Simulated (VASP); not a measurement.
# CuRh2S4 (Fd-3m) in VASP: single point with PBEsol

Aim: the single point of CuRh2S4 with PBEsol.

Everything below comes from runs of VASP 6.6.1. Logs are shortened: lines on timing, memory, paths and dates and some standing lists are left out, and cuts for length are marked.

## (1) The cell of the first run

The structure is cubic, space group Fd-3m (No. 227). Conventional cell: a = 9.988 Å, b = 9.988 Å, c = 9.988 Å, α = 90.00°, β = 90.00°, γ = 90.00°. Cu (site symmetry -43m) has 4 S at 2.32 Å within 3.1 Å. Within 3.2 Å of Rh (site symmetry -3m) lie 6 S at 2.41 Å. S (site symmetry 3m) has 1 Cu at 2.32 Å and 3 Rh at 2.41 Å within 3.1 Å.

## (2) Single point, PBEsol

Contents of INCAR:

```
ALGO     = Normal         # electronic algorithm
EDIFF    = 1E-7           # SCF threshold, eV
ENCUT    = 520            # plane-wave cutoff, eV
GGA      = PS             # functional
ISIF     = 2              # what is computed and relaxed
ISMEAR   = -1             # smearing method
LASPH    = T              # aspherical terms in the spheres
LCHARG   = F              # write CHGCAR
LREAL    = F              # projectors in reciprocal space
LWAVE    = F              # write WAVECAR
NBANDS   = 78             # bands
NELM     = 100            # most SCF steps
PREC     = Accurate       # precision mode
SIGMA    = 0.1            # smearing width, eV
```

Contents of KPOINTS:

```
k-points
0
Gamma
  6 6 6
```

Contents of POSCAR:

```
CuRh2S4
1.0
    0.0000000000      4.9940980000      4.9940980000
    4.9940980000      0.0000000000      4.9940980000
    4.9940980000      4.9940980000      0.0000000000
Cu Rh S
2 4 8
Direct
    0.0000000000      0.0000000000      0.0000000000
    0.2500000000      0.2500000000      0.2500000000
    0.6250000000      0.6250000000      0.6250000000
    0.1250000000      0.6250000000      0.6250000000
    0.6250000000      0.6250000000      0.1250000000
    0.6250000000      0.1250000000      0.6250000000
    0.3840000000      0.3840000000      0.3840000000
    0.4020000000      0.8660000000      0.8660000000
    0.3840000000      0.3840000000      0.8480000000
    0.8660000000      0.4020000000      0.8660000000
    0.8480000000      0.3840000000      0.3840000000
    0.8660000000      0.8660000000      0.8660000000
    0.3840000000      0.8480000000      0.3840000000
    0.8660000000      0.8660000000      0.4020000000
```

Potentials or basis: VASP PAW PBE potentials, release 64 (Cu, Rh_pv, S).

On the command line:

```bash
> cat potpaw_PBE.64/Cu/POTCAR potpaw_PBE.64/Rh_pv/POTCAR potpaw_PBE.64/S/POTCAR > POTCAR
> mpirun -np 1 vasp_std > vasp.out
```

OUTCAR:

```text
EDIFF = 1E-7
   ENCUT = 520
   GGA = PS
   ISIF = 2
   ISMEAR = -1
   LASPH = T
   LREAL = F
   NELM = 100
   PREC = Accurate

 ion  position               nearest neighbor table
   1  0.000  0.000  0.000-   8 2.32  10 2.32  14 2.32  12 2.32
   2  0.250  0.250  0.250-   9 2.32  11 2.32  13 2.32   7 2.32
   3  0.625  0.625  0.625-   8 2.41   9 2.41  10 2.41  11 2.41  13 2.41  14 2.41
   4  0.125  0.625  0.625-   7 2.41   9 2.41  10 2.41  12 2.41  13 2.41  14 2.41
   5  0.625  0.625  0.125-   7 2.41   8 2.41  10 2.41  11 2.41  12 2.41  13 2.41
   6  0.625  0.125  0.625-   7 2.41   8 2.41   9 2.41  11 2.41  12 2.41  14 2.41
   7  0.384  0.384  0.384-   2 2.32   4 2.41   5 2.41   6 2.41
   8  0.402  0.866  0.866-   1 2.32   3 2.41   5 2.41   6 2.41
   9  0.384  0.384  0.848-   2 2.32   3 2.41   4 2.41   6 2.41
  10  0.866  0.402  0.866-   1 2.32   3 2.41   4 2.41   5 2.41
  11  0.848  0.384  0.384-   2 2.32   3 2.41   5 2.41   6 2.41
  12  0.866  0.866  0.866-   1 2.32   4 2.41   5 2.41   6 2.41
  13  0.384  0.848  0.384-   2 2.32   3 2.41   4 2.41   5 2.41
  14  0.866  0.866  0.402-   1 2.32   3 2.41   4 2.41   6 2.41

  LATTYP: Found a face centered cubic cell.
 ALAT       =     9.9881960000

  Lattice vectors:

 A1 = (   0.0000000000,   4.9940980000,   4.9940980000)
 A2 = (   4.9940980000,   0.0000000000,   4.9940980000)
 A3 = (   4.9940980000,   4.9940980000,   0.0000000000)

Analysis of symmetry for initial positions (statically):
=====================================================================
 Subroutine PRICEL returns:
 Original cell was already a primitive cell.

 Routine SETGRP: Setting up the symmetry group for a
 face centered cubic supercell.

 Subroutine GETGRP returns: Found 48 space group operations
 (whereof 24 operations were pure point group operations)
 out of a pool of 48 trial point group operations.

The static configuration has the point symmetry T_d .
 The point group associated with its full space group is O_h .

Analysis of symmetry for dynamics (positions and initial velocities):
=====================================================================
 Subroutine PRICEL returns:
 Original cell was already a primitive cell.

 Routine SETGRP: Setting up the symmetry group for a
 face centered cubic supercell.

 Subroutine GETGRP returns: Found 48 space group operations
 (whereof 24 operations were pure point group operations)
 out of a pool of 48 trial point group operations.

The dynamic configuration has the point symmetry T_d .
 The point group associated with its full space group is O_h .

 Subroutine INISYM returns: Found 48 space group operations
 (whereof 24 operations are pure point group operations),
 and found     1 'primitive' translations

----------------------------------------------------------------------------------------

                                     Primitive cell

  volume of cell :     249.1157

  direct lattice vectors                    reciprocal lattice vectors
     0.000000000  4.994098000  4.994098000    -0.100118179  0.100118179  0.100118179
     4.994098000  0.000000000  4.994098000     0.100118179 -0.100118179  0.100118179
     4.994098000  4.994098000  0.000000000     0.100118179  0.100118179 -0.100118179

  length of vectors
     7.062721123  7.062721123  7.062721123     0.173409774  0.173409774  0.173409774

  position of ions in fractional coordinates (direct lattice)
     0.000000000  0.000000000  0.000000000
     0.250000000  0.250000000  0.250000000
     0.625000000  0.625000000  0.625000000
     0.125000000  0.625000000  0.625000000
     0.625000000  0.625000000  0.125000000
     0.625000000  0.125000000  0.625000000
     0.384000000  0.384000000  0.384000000
     0.402000000  0.866000000  0.866000000
     0.384000000  0.384000000  0.848000000
     0.866000000  0.402000000  0.866000000
     0.848000000  0.384000000  0.384000000
     0.866000000  0.866000000  0.866000000
     0.384000000  0.848000000  0.384000000
     0.866000000  0.866000000  0.402000000

  ion indices of the primitive-cell ions
   primitive index   ion index
                 1           1
                 2           2
                 3           3
                 4           4
                 5           5
                 6           6
                 7           7
                 8           8
                 9           9
                10          10
                11          11
                12          12
                13          13
                14          14

----------------------------------------------------------------------------------------

 KPOINTS: k-points

Automatic generation of k-mesh.
 Grid dimensions read from file:
 generate k-points for:    6    6    6

 Generating k-lattice:

  Cartesian coordinates                     Fractional coordinates (reciprocal lattice)
    -0.016686363  0.016686363  0.016686363     0.166666667  0.000000000  0.000000000
     0.016686363 -0.016686363  0.016686363     0.000000000  0.166666667  0.000000000
     0.016686363  0.016686363 -0.016686363     0.000000000  0.000000000  0.166666667

  Length of vectors
     0.028901629  0.028901629  0.028901629

  Shift w.r.t. Gamma in fractional coordinates (k-lattice)
     0.000000000  0.000000000  0.000000000

 Subroutine IBZKPT returns following result:
 ===========================================

 Found     16 irreducible k-points:

 Following reciprocal coordinates:
            Coordinates               Weight
  0.000000  0.000000  0.000000      1.000000
  0.166667  0.000000  0.000000      8.000000
  0.333333  0.000000  0.000000      8.000000
  0.500000  0.000000  0.000000      4.000000
  0.166667  0.166667  0.000000      6.000000
  0.333333  0.166667  0.000000     24.000000
[... 8 lines left out ...]
 -0.333333  0.333333  0.166667     24.000000
 -0.333333  0.500000  0.166667     12.000000
   k-points           NKPTS =     16   k-points in BZ     NKDIM =     16   number of bands    NBANDS=     78
   number of dos      NEDOS =    301   number of ions     NIONS =     14
   total plane-waves  NPLWV = 157464
   dimension x,y,z NGX =    54 NGY =   54 NGZ =   54
   dimension x,y,z NGXF=   108 NGYF=  108 NGZF=  108
   ions per type =               2   4   8
   NGX,Y,Z   is equivalent  to a cutoff of  12.71, 12.71, 12.71 a.u.
   NGXF,Y,Z  is equivalent  to a cutoff of  25.42, 25.42, 25.42 a.u.
 SYSTEM =  unknown system
   PREC   = accura    normal or accurate (medium, high low for compatibility)
   ISTART =      0    job   : 0-new  1-cont  2-samecut
   ICHARG =      2    charge: 1-file 2-atom 10-const
   ISPIN  =      1    spin polarized calculation?
   LNONCOLLINEAR =      F non collinear calculations
   LSORBIT =      F    spin-orbit coupling
   LASPH  =      T    aspherical Exc in radial PAW
   ENCUT  =  520.0 eV  38.22 Ry    6.18 a.u.  13.13 13.13 13.13*2*pi/ulx,y,z
   NELM   =    100;   NELMIN=  2; NELMDL= -5     # of ELM steps
   EDIFF  = 0.1E-06   stopping-criterion for ELM
   LREAL  =      F    real-space projection
   EDIFFG = 0.1E-05   stopping-criterion for IOM
   NSW    =      0    number of steps for IOM
   IBRION =     -1    ionic relax: 0-MD 1-quasi-New 2-CG
   NFREE  =      0    steps in history (QN), initial steepest desc. (CG)
   ISIF   =      2    stress and relaxation
   ISYM   =      2    0-nonsym 1-usesym 2-fastsym
   POTIM  = 0.5000    time-step for ionic-motion
   TEBEG  =    0.0;   TEEND  =   0.0 temperature during run
   PSTRESS=    0.0 pullay stress
   NELECT =     130.0000    total number of electrons
   NUPDOWN=      -1.0000    fix difference up-down
   EMIN   =  10.00;   EMAX   =-10.00  energy-range for DOS
   EFERMI =   0.00;   METHOD = LEGACY
   ISMEAR =    -1;   SIGMA  =   0.10  broadening in eV -4-tet -1-fermi 0-gaus
   EFERMI_NEDOS =   21; number of points for ismear=-14 and -15
   IALGO  =     38    algorithm
   IMIX   =      4    mixing-type and parameters
     AMIX     =   0.40;   BMIX     =  1.00
     AMIX_MAG =   1.60;   BMIX_MAG =  1.00
  volume/ion in A,a.u.               =      17.79       120.08
  Fermi-wavevector in a.u.,A,eV,Ry     =   1.318021  2.490698 23.635748  1.737178
  Thomas-Fermi vector in A             =   2.448020
   LORBIT       =      0    0 simple, 1 ext, 2 COOP (PROOUT), +10 PAW based schemes
   GGA     = PS    functional components
   LHFCALC =     F    Hartree Fock is set to
   AEXX    =    0.0000 exact exchange contribution
   IVDW    =     0    specifies the selected vdW correction
   LEPSILON=     F    determine dielectric tensor
   LRPA    =     F    only Hartree local field effects (RPA)
 non-spin polarized calculation
  energy-cutoff  :      520.00
  volume of cell :      249.12
 maximum number of plane-waves:      6754
 NGX is ok and might be reduce to    54
   NGX = 27   NGY = 27   NGZ = 27

 number of electron     130.0000013 magnetization

 Free energy of the ion-electron system (eV)
  ---------------------------------------------------
  ext. energy  EPLUGINS =         0.00000000
  ---------------------------------------------------
  free energy    TOTEN  =       -82.96791392 eV

  energy without entropy =      -82.68844511  energy(sigma->0) =      -82.82817951

 E-fermi :   5.8909     XC(G=0): -10.8810

 val. band max:        5.8853678277   @ k =   0.1667   0.1667   0.0000
 cond. band min:       5.9187073416   @ k =   0.5000   0.3333   0.0000
 fundamental gap:      0.0333395138
 Fermi energy:         5.8909322197

 k-point     1 :       0.0000    0.0000    0.0000
  band No.  band energies     occupation
      1     -40.4706      2.00000
      2     -40.4706      2.00000
      3     -40.4706      2.00000
      4     -40.4691      2.00000
      5     -40.4691      2.00000
      6     -40.4583      2.00000
[... 69 lines left out ...]
     76      10.1670      0.00000
     77      10.1670      0.00000
[... 1198 lines left out ...]
     76      11.9836      0.00000
     77      12.7151      0.00000
 [bands above 77 left out]

------------------------ aborting loop because EDIFF is reached ----------------------------------------

  FORCE on cell =-STRESS in cart. coord.  units (eV):
  Direction    XX          YY          ZZ          XY          YZ          ZX
  --------------------------------------------------------------------------------------
  -------------------------------------------------------------------------------------
  Total      -15.0649914    -15.0649914    -15.0649914      0.0000000      0.0000000      0.0000000
  in kB      -96.8898522    -96.8898522    -96.8898522      0.0000000      0.0000000      0.0000000
  external PRESSURE =     -96.8898522 kB  Pullay stress =       0.0000000 kB

 VOLUME and BASIS-vectors are now :
 -----------------------------------------------------------------------------
  energy-cutoff  :      520.00
  volume of cell :      249.12
      direct lattice vectors                 reciprocal lattice vectors
     0.000000000  4.994098000  4.994098000    -0.100118179  0.100118179  0.100118179
     4.994098000  0.000000000  4.994098000     0.100118179 -0.100118179  0.100118179
     4.994098000  4.994098000  0.000000000     0.100118179  0.100118179 -0.100118179

 POSITION                                       TOTAL-FORCE (eV/Angst)
 -----------------------------------------------------------------------------------
      0.00000      0.00000      0.00000        -0.000000     -0.000000     -0.000000
      2.49705      2.49705      2.49705        -0.000000     -0.000000     -0.000000
      6.24262      6.24262      6.24262        -0.000000     -0.000000     -0.000000
      6.24262      3.74557      3.74557        -0.000000     -0.000000     -0.000000
      3.74557      3.74557      6.24262        -0.000000     -0.000000     -0.000000
      3.74557      6.24262      3.74557        -0.000000     -0.000000     -0.000000
      3.83547      3.83547      3.83547         0.347503      0.347503      0.347503
      8.64978      6.33252      6.33252        -0.347503      0.347503      0.347503
      6.15273      6.15273      3.83547        -0.347503     -0.347503      0.347503
      6.33252      8.64978      6.33252         0.347503     -0.347503      0.347503
      3.83547      6.15273      6.15273         0.347503     -0.347503     -0.347503
      8.64978      8.64978      8.64978        -0.347503     -0.347503     -0.347503
      6.15273      3.83547      6.15273        -0.347503      0.347503     -0.347503
      6.33252      6.33252      8.64978         0.347503      0.347503     -0.347503
 -----------------------------------------------------------------------------------
    total drift:                               -0.000000     -0.000000     -0.000000

  FREE ENERGIE OF THE ION-ELECTRON SYSTEM (eV)
  ---------------------------------------------------
  free  energy   TOTEN  =       -82.9679139165 eV

  energy  without entropy=      -82.6884451081  energy(sigma->0) =      -82.82817951
```

Wall time 11 min (1 thread of Intel Xeon Platinum 8488C (Sapphire Rapids), shared host); peak memory 0.52 GiB.

What came out:

```yaml
Free_energy: -82.9679 eV
Pressure: -9.7 GPa
Largest_force: 0.602 eV/Å
Band_gap_on_the_k_mesh: zero (band 65 reaches 5.98 eV, above the bottom of band 66 at 5.55 eV)
```

Forces on the atoms (eV/Å):
```
Cu   0.000  0.000  0.000
Cu   0.000  0.000  0.000
Rh   0.000  0.000  0.000
Rh   0.000  0.000  0.000
Rh   0.000  0.000  0.000
Rh   0.000  0.000  0.000
S    0.348  0.348  0.348
S   -0.348  0.348  0.348
S   -0.348 -0.348  0.348
S    0.348 -0.348  0.348
S    0.348 -0.348 -0.348
S   -0.348 -0.348 -0.348
S   -0.348  0.348 -0.348
S    0.348  0.348 -0.348
```

Caveat: the PAW data sets were made with another functional, which shifts forces and pressure a little.
